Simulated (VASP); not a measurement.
# Si15PC16 (a cell with a defect) in VASP: a series of runs

The runs below take Si15PC16 (a cell with a defect) through single point, with PBE.

Everything below comes from runs of VASP 6.6.1. Logs are shortened: lines on timing, memory, paths and dates and some standing lists are left out, and cuts for length are marked.

## (1) The cell of the first run

The cell holds a defect, 32 atoms: a = 6.188 Å, b = 6.188 Å, c = 10.129 Å, α = 90.00°, β = 90.00°, γ = 120.00°.

## (2) Single point, PBE, collinear spin

INCAR reads:

```
SYSTEM = Si15PC16
  PREC = Accurate
  ENCUT = 520
  EDIFF = 1E-6
  ISMEAR = -1
  SIGMA = 0.01
  LREAL = Auto
  LASPH = .True.
  NELM = 200
  ALGO = Normal
  ISIF = 2
  LWAVE = .False.
  LCHARG = .True.
  ISPIN = 2
  MAGMOM = 0.01 0.02 0.01 0.01 0.03 0.01 0.01 0.01 0.02 0.01 0 0.01 0.02 0.01 0.02 0.05 0 -0.01 0.05 0.03 0.01 0.01 0.03 0.02 0.01 0.01 -0.01 0 -0.01 0 0.06 0.01
  LORBIT = 11
  NUPDOWN = 2.0
  GGA = PE
  LELF = .True.
  LVHAR = .True.
  NELECT = 130.0
  NBANDS = 90
  GGA_COMPAT = .False.
```

KPOINTS reads:

```
Automatic mesh
0
Gamma
  1 1 1
  0 0 0
```

POSCAR reads:

```
Si15PC16
1.0
    6.1879230256      0.0000000581      0.0000000000
   -3.0939615631      5.3588985078      0.0000000000
    0.0000000000      0.0000000000     10.1287833594
Si P C
15 1 16
Direct
    0.3325472477      0.1678964019      0.9388032948
   -0.0035958472      0.0039033385      0.6891352528
    0.0014761464     -0.0046202217      0.1878437176
    0.3322308787      0.6673759286      0.9392626596
    0.1696744309      0.8356430173      0.4393349307
   -0.0026057049      0.5063383548      0.6889027467
    0.0031106560      0.5004108128      0.1872132485
    0.8322166440      0.1677013272      0.9383452155
    0.6630139809      0.3287959488      0.4365978723
    0.4948542141      0.0027202491      0.6896485596
    0.5012744373     -0.0026451841      0.1873584280
    0.8314066018      0.6665188253      0.9383327533
    0.6633371189      0.8355552175      0.4368459840
    0.4920703589      0.5028751559      0.6895873818
    0.5049511188      0.4997907306      0.1870341543
    0.1614913572      0.3302406422      0.4346023996
    0.3294990413      0.1707215727      0.7523401929
    0.1708631343      0.3332061386      0.2554292522
    0.0022253204      0.0043166390      0.5024048183
   -0.0011125036      0.0014450628      0.0023221458
    0.3297186632      0.6710513834      0.7528365602
    0.1695601854      0.8326377977      0.2527698864
    0.0012054390      0.4984829211      0.5022772262
   -0.0013403444      0.5006554836      0.0023187403
    0.8297726848      0.1713326367      0.7523554156
    0.6689527309      0.3307390834      0.2517914285
    0.5008599560      0.0000154269      0.5038201262
    0.4986737171      0.0015197525      0.0022258032
    0.8277603981      0.6698566397      0.7512617425
    0.6685442933      0.8318611532      0.2517188673
    0.4907833841      0.4951878801      0.5008298375
    0.4985053839      0.5013894521      0.0025258584
```

Potentials or basis: VASP PAW PBE potentials, release 64 (Si, P, C).

Started as:

```
$ cat potpaw_PBE.64/Si/POTCAR potpaw_PBE.64/P/POTCAR potpaw_PBE.64/C/POTCAR > POTCAR
$ mpirun -np 1 vasp_gam > vasp.out
```

OUTCAR:

```text
SYSTEM = Si15PC16
   PREC = Accurate
   ENCUT = 520
   EDIFF = 1E-6
   ISMEAR = -1
   LREAL = Auto
   LASPH = .True.
   NELM = 200
   ISIF = 2
   ISPIN = 2
   LORBIT = 11
   NUPDOWN = 2.0
   GGA = PE
   NELECT = 130.0

 ion  position               nearest neighbor table
   1  0.333  0.168  0.939-  17 1.89  28 1.89  32 1.90  20 1.90  10 3.07  15 3.08   3 3.08  12 3.09
                             4 3.09   8 3.09   8 3.10   4 3.10  14 3.10  12 3.10   2 3.10  11 3.11
   2  0.996  0.004  0.689-  19 1.89  17 1.90  29 1.90  25 1.90   8 3.08  14 3.08   6 3.08  10 3.09
                            10 3.10  12 3.10   1 3.10   6 3.11  14 3.11  13 3.12   5 3.12
   3  0.001  0.995  0.188-  20 1.88  22 1.89  30 1.90  18 1.94   7 3.07  15 3.07  12 3.08   1 3.08
                            11 3.09   5 3.09  11 3.10  13 3.11  15 3.12   7 3.12   8 3.12
   4  0.332  0.667  0.939-  21 1.89  32 1.89  24 1.90  28 1.90  14 3.07   7 3.07  11 3.07  12 3.09
                             1 3.09   8 3.09   8 3.09   1 3.10  12 3.10  10 3.10  15 3.10   6 3.11
   5  0.170  0.836  0.439-  22 1.89  27 1.89  19 1.91  23 1.92   9 3.05  13 3.06  10 3.08   6 3.08
                             3 3.09  11 3.11   7 3.12   2 3.12  13 3.13   9 3.14
   6  0.997  0.506  0.689-  23 1.89  29 1.89  21 1.89  25 1.91  14 3.07  12 3.07  10 3.07   2 3.08
                             5 3.08   2 3.11   4 3.11   8 3.11  10 3.11  14 3.12   9 3.12
   7  0.003  0.500  0.187-  24 1.87  22 1.90  26 1.91  18 1.92   3 3.07   4 3.07  11 3.08  15 3.08
                             8 3.09  12 3.10  15 3.11  11 3.11   9 3.11   3 3.12   5 3.12
   8  0.832  0.168  0.938-  25 1.88  20 1.90  24 1.90  28 1.90   2 3.08  11 3.08   7 3.09  12 3.09
                             1 3.09   4 3.09   4 3.09   1 3.10  12 3.10  10 3.10   6 3.11   3 3.12
   9  0.663  0.329  0.437-  26 1.87  27 1.89  31 1.93  23 1.93   5 3.05  13 3.05  15 3.08  11 3.09
                            10 3.10   7 3.11   6 3.12  13 3.13   5 3.14
  10  0.495  0.003  0.690-  27 1.88  21 1.89  17 1.90  25 1.90   1 3.07   6 3.07   5 3.08  14 3.08
                             2 3.09   2 3.10   8 3.10   4 3.10   9 3.10  14 3.10   6 3.11  13 3.13
  11  0.501  0.997  0.187-  28 1.88  22 1.90  30 1.90  26 1.90  13 3.07   4 3.07   7 3.08   8 3.08
                             3 3.09   9 3.09  15 3.09  15 3.10   3 3.10   1 3.11   7 3.11   5 3.11
  12  0.831  0.667  0.938-  29 1.90  32 1.90  24 1.90  20 1.91  15 3.07   6 3.07   3 3.08   1 3.09
                             8 3.09   4 3.09   4 3.10   8 3.10   1 3.10   7 3.10   2 3.10  14 3.11
  13  0.663  0.836  0.437-  30 1.88  27 1.88  19 1.93  31 1.94   9 3.05   5 3.06  11 3.07  15 3.11
                             3 3.11   2 3.12  14 3.12  10 3.13   5 3.13   9 3.13
  14  0.492  0.503  0.690-  21 1.88  17 1.89  29 1.90  31 1.91   4 3.07   6 3.07   2 3.08  10 3.08
                             1 3.10  10 3.10  12 3.11   2 3.11   6 3.12  13 3.12
  15  0.505  0.500  0.187-  32 1.87  30 1.90  26 1.90  18 1.92  12 3.07   3 3.07   1 3.08   7 3.08
                             9 3.08  11 3.09  11 3.10   4 3.10  13 3.11   7 3.11   3 3.12
  16  0.161  0.330  0.435-  18 1.82  19 1.88  31 1.89  23 1.89
  17  0.329  0.171  0.752-   1 1.89  14 1.89  10 1.90   2 1.90
  18  0.171  0.333  0.255-  16 1.82  15 1.92   7 1.92   3 1.94
  19  0.002  0.004  0.502-  16 1.88   2 1.89   5 1.91  13 1.93
  20  0.999  0.001  0.002-   3 1.88   8 1.90   1 1.90  12 1.91
  21  0.330  0.671  0.753-  14 1.88   4 1.89  10 1.89   6 1.89
[... 9 lines left out ...]
  31  0.491  0.495  0.501-  16 1.89  14 1.91   9 1.93  13 1.94
  32  0.499  0.501  0.003-  15 1.87   4 1.89  12 1.90   1 1.90

  LATTYP: Found a hexagonal cell.
 ALAT       =     6.1879230256
 C/A-ratio  =     1.6368631797

  Lattice vectors:

 A1 = (   6.1879230256,   0.0000000581,   0.0000000000)
 A2 = (  -3.0939615631,   5.3588985078,   0.0000000000)
 A3 = (   0.0000000000,   0.0000000000,  10.1287833594)

Analysis of symmetry for initial positions (statically):
=====================================================================
 Subroutine PRICEL returns:
 Original cell was already a primitive cell.

 Routine SETGRP: Setting up the symmetry group for a
 hexagonal supercell.

 Subroutine GETGRP returns: Found  1 space group operations
 (whereof  1 operations were pure point group operations)
 out of a pool of 24 trial point group operations.

The static configuration has the point symmetry C_1 .

Analysis of symmetry for dynamics (positions and initial velocities):
=====================================================================
 Subroutine PRICEL returns:
 Original cell was already a primitive cell.

 Routine SETGRP: Setting up the symmetry group for a
 hexagonal supercell.

 Subroutine GETGRP returns: Found  1 space group operations
 (whereof  1 operations were pure point group operations)
 out of a pool of 24 trial point group operations.

The dynamic configuration has the point symmetry C_1 .

Analysis of structural, dynamic, and magnetic symmetry:
=====================================================================
 Subroutine PRICEL returns:
[... 145 lines left out ...]
   EDIFF  = 0.1E-05   stopping-criterion for ELM
   LREAL  =      T    real-space projection
   EDIFFG = 0.1E-04   stopping-criterion for IOM
   NSW    =      0    number of steps for IOM
   IBRION =     -1    ionic relax: 0-MD 1-quasi-New 2-CG
   NFREE  =      0    steps in history (QN), initial steepest desc. (CG)
   ISIF   =      2    stress and relaxation
   ISYM   =      2    0-nonsym 1-usesym 2-fastsym
   POTIM  = 0.5000    time-step for ionic-motion
   TEBEG  =    0.0;   TEEND  =   0.0 temperature during run
   PSTRESS=    0.0 pullay stress
   NELECT =     130.0000    total number of electrons
   NUPDOWN=       2.0000    fix difference up-down
   EMIN   =  10.00;   EMAX   =-10.00  energy-range for DOS
   EFERMI =   0.00;   METHOD = LEGACY
   ISMEAR =    -1;   SIGMA  =   0.01  broadening in eV -4-tet -1-fermi 0-gaus
   EFERMI_NEDOS =   21; number of points for ismear=-14 and -15
   IALGO  =     38    algorithm
   IMIX   =      4    mixing-type and parameters
     AMIX     =   0.40;   BMIX     =  1.00
     AMIX_MAG =   1.60;   BMIX_MAG =  1.00
  volume/ion in A,a.u.               =      10.50        70.83
  Fermi-wavevector in a.u.,A,eV,Ry     =   1.193063  2.254562 19.366523  1.423399
  Thomas-Fermi vector in A             =   2.329086
   LORBIT       =     11    0 simple, 1 ext, 2 COOP (PROOUT), +10 PAW based schemes
   GGA     = PE    functional components
   LHFCALC =     F    Hartree Fock is set to
   AEXX    =    0.0000 exact exchange contribution
   IVDW    =     0    specifies the selected vdW correction
   LEPSILON=     F    determine dielectric tensor
   LRPA    =     F    only Hartree local field effects (RPA)
 spin polarized calculation
  energy-cutoff  :      520.00
  volume of cell :      335.88
 maximum number of plane-waves:      4519
 NGX is ok and might be reduce to    48
   NGX = 23   NGY = 23   NGZ = 37

 number of electron     130.0000001 magnetization       1.9998538

 Free energy of the ion-electron system (eV)
  ---------------------------------------------------
  ext. energy  EPLUGINS =         0.00000000
  ---------------------------------------------------
  free energy    TOTEN  =      -208.71861940 eV

  energy without entropy =     -208.71853272  energy(sigma->0) =     -208.71857606

 E-fermi :   8.6235     XC(G=0): -11.2891

 val. band max:        9.9406960769   @ k =   0.0000   0.0000   0.0000
 cond. band min:      10.0925648283   @ k =   0.0000   0.0000   0.0000
 fundamental gap:      0.1518687513
 Fermi energy:        10.0166212279

 spin component 1

 k-point     1 :       0.0000    0.0000    0.0000
  band No.  band energies     occupation
      1      -7.5910      1.00000
      2      -6.4977      1.00000
      3      -6.0806      1.00000
      4      -4.5373      1.00000
      5      -3.9380      1.00000
      6      -3.9111      1.00000
[... 69 lines left out ...]
     76      12.6540      0.00000
     77      12.8234      0.00000
 Fermi energy:         8.6235376528

 spin component 2

 k-point     1 :       0.0000    0.0000    0.0000
  band No.  band energies     occupation
      1      -7.4727      1.00000
      2      -6.4003      1.00000
      3      -6.0122      1.00000
      4      -4.4541      1.00000
      5      -3.8739      1.00000
      6      -3.8440      1.00000
[... 69 lines left out ...]
     76      12.7758      0.00000
     77      12.9031      0.00000
 [bands above 77 left out]

------------------------ aborting loop because EDIFF is reached ----------------------------------------

  FORCE on cell =-STRESS in cart. coord.  units (eV):
  Direction    XX          YY          ZZ          XY          YZ          ZX
  --------------------------------------------------------------------------------------
  -------------------------------------------------------------------------------------
  Total       24.2192281     24.3822778      1.2471741      0.2748382     -0.4876990      0.3246275
  in kB      115.5295710    116.3073439      5.9492189      1.3110218     -2.3264016      1.5485249
  external PRESSURE =      79.2620446 kB  Pullay stress =       0.0000000 kB

 VOLUME and BASIS-vectors are now :
 -----------------------------------------------------------------------------
  energy-cutoff  :      520.00
  volume of cell :      335.88
      direct lattice vectors                 reciprocal lattice vectors
     6.187923026  0.000000058  0.000000000     0.161605112  0.093302757  0.000000000
    -3.093961563  5.358898508  0.000000000    -0.000000002  0.186605511  0.000000000
     0.000000000  0.000000000 10.128783359     0.000000000  0.000000000  0.098728541

 POSITION                                       TOTAL-FORCE (eV/Angst)
 -----------------------------------------------------------------------------------
      1.53831      0.89974      9.50894         0.004862      0.273739      0.196971
      6.15360      0.02092      6.98010         0.233864     -0.345539      0.554377
     -3.07053      5.33414      1.90263        -0.114267      0.131641      0.764577
     -0.00902      3.57640      9.51359         0.005578      0.105628      0.441253
     -1.53552      4.47813      4.44993         0.715279      0.156990      1.075351
      4.60521      2.71342      6.97775        -0.212621     -0.003387      0.423026
[... 24 lines left out ...]
      1.50484      2.65366      5.07280        -0.644053     -0.196054     -0.759037
      1.53343      2.68690      0.02558         0.096070     -0.171120     -0.410283
 -----------------------------------------------------------------------------------
    total drift:                                0.018739     -0.022179     -0.063034

  FREE ENERGIE OF THE ION-ELECTRON SYSTEM (eV)
  ---------------------------------------------------
  free  energy   TOTEN  =      -208.7186194011 eV

  energy  without entropy=     -208.7185327174  energy(sigma->0) =     -208.71857606

 total charge

# of ion       s       p       d       tot
------------------------------------------
    1        0.670   0.986   0.000   1.656
    2        0.665   0.981   0.000   1.645
    3        0.677   0.977   0.000   1.654
    4        0.671   0.985   0.000   1.656
    5        0.666   0.975   0.000   1.641
    6        0.662   0.980   0.000   1.642
[... 24 lines left out ...]
   31        0.812   1.719   0.000   2.531
   32        0.793   1.791   0.000   2.584
--------------------------------------------------
tot         23.608  44.595   0.000  68.203

 magnetization (x)

# of ion       s       p       d       tot
------------------------------------------
    1        0.000   0.004   0.000   0.004
    2        0.004   0.013   0.000   0.017
    3        0.010   0.004   0.000   0.014
    4        0.001   0.003   0.000   0.003
    5        0.006   0.018   0.000   0.025
    6        0.002   0.014   0.000   0.015
[... 24 lines left out ...]
   31        0.046   0.004   0.000   0.050
   32        0.015  -0.004   0.000   0.011
--------------------------------------------------
tot          0.246   0.163   0.000   0.408
```

Run time: 4.4 min. Hardware: 1 thread of Intel Xeon (Emerald Rapids), shared host; peak memory 0.54 GiB.

Results:

* Free energy: -208.7186 eV
* Largest force: 1.456 eV/Å
* Net moment: 2.00 μB per cell
* Site moments: Si +0.00, +0.02, +0.01, +0.03 (each value once); P +0.05; C +0.00, -0.01, +0.04, +0.03, +0.01, +0.02, -0.02, -0.00, +0.05 (each value once) μB
* Valence electrons inside the program's atomic spheres: Si 1.66, 1.65, 1.64 (each value once); P 2.38; C 2.58, 2.55, 2.54, 2.59, 2.53, 2.57, 2.56 (each value once)

Forces in eV/Å, atoms in the order of the input:
```
Si   0.005  0.274  0.197
Si   0.234 -0.346  0.554
Si  -0.114  0.132  0.765
Si   0.006  0.106  0.441
Si   0.715  0.157  1.075
Si  -0.213 -0.003  0.423
Si  -0.124  0.193  0.778
Si  -0.275  0.093  0.126
Si   0.532 -0.681  1.172
Si  -0.018  0.153 -0.228
Si  -0.106 -0.053  0.651
Si  -0.250 -0.091  0.073
Si  -0.304  0.514  0.864
Si   0.686  0.004  0.491
Si  -0.161  0.148  0.660
P   -0.389 -0.009  0.586
C   -0.275  0.007 -0.315
C   -0.001 -0.248  0.049
C   -0.242  0.696 -0.987
C    0.174 -0.074 -0.284
C   -0.089 -0.220 -0.328
C   -0.154 -0.117 -0.564
C    0.474 -0.377 -1.042
C    0.204 -0.075 -0.372
C    0.149  0.023 -0.405
C    0.093  0.167 -0.735
C   -0.247  0.078 -0.804
C    0.152 -0.133 -0.430
C   -0.176  0.040 -0.591
C    0.261  0.011 -0.652
C   -0.644 -0.196 -0.759
C    0.096 -0.171 -0.410
```

Caveat: the k points lie up to 1.17 Å⁻¹ apart, too coarse for converged energies, forces and pressures; the cell carries a net charge on a neutralising background, which shifts energy and pressure; the cell is charged against a uniform background, so pressure and absolute levels hang on convention; the moment is held away from its start; the total moment is fixed, so each spin has its own Fermi level and the state may be an excited one.

(Part 1 of 2 ends here.)
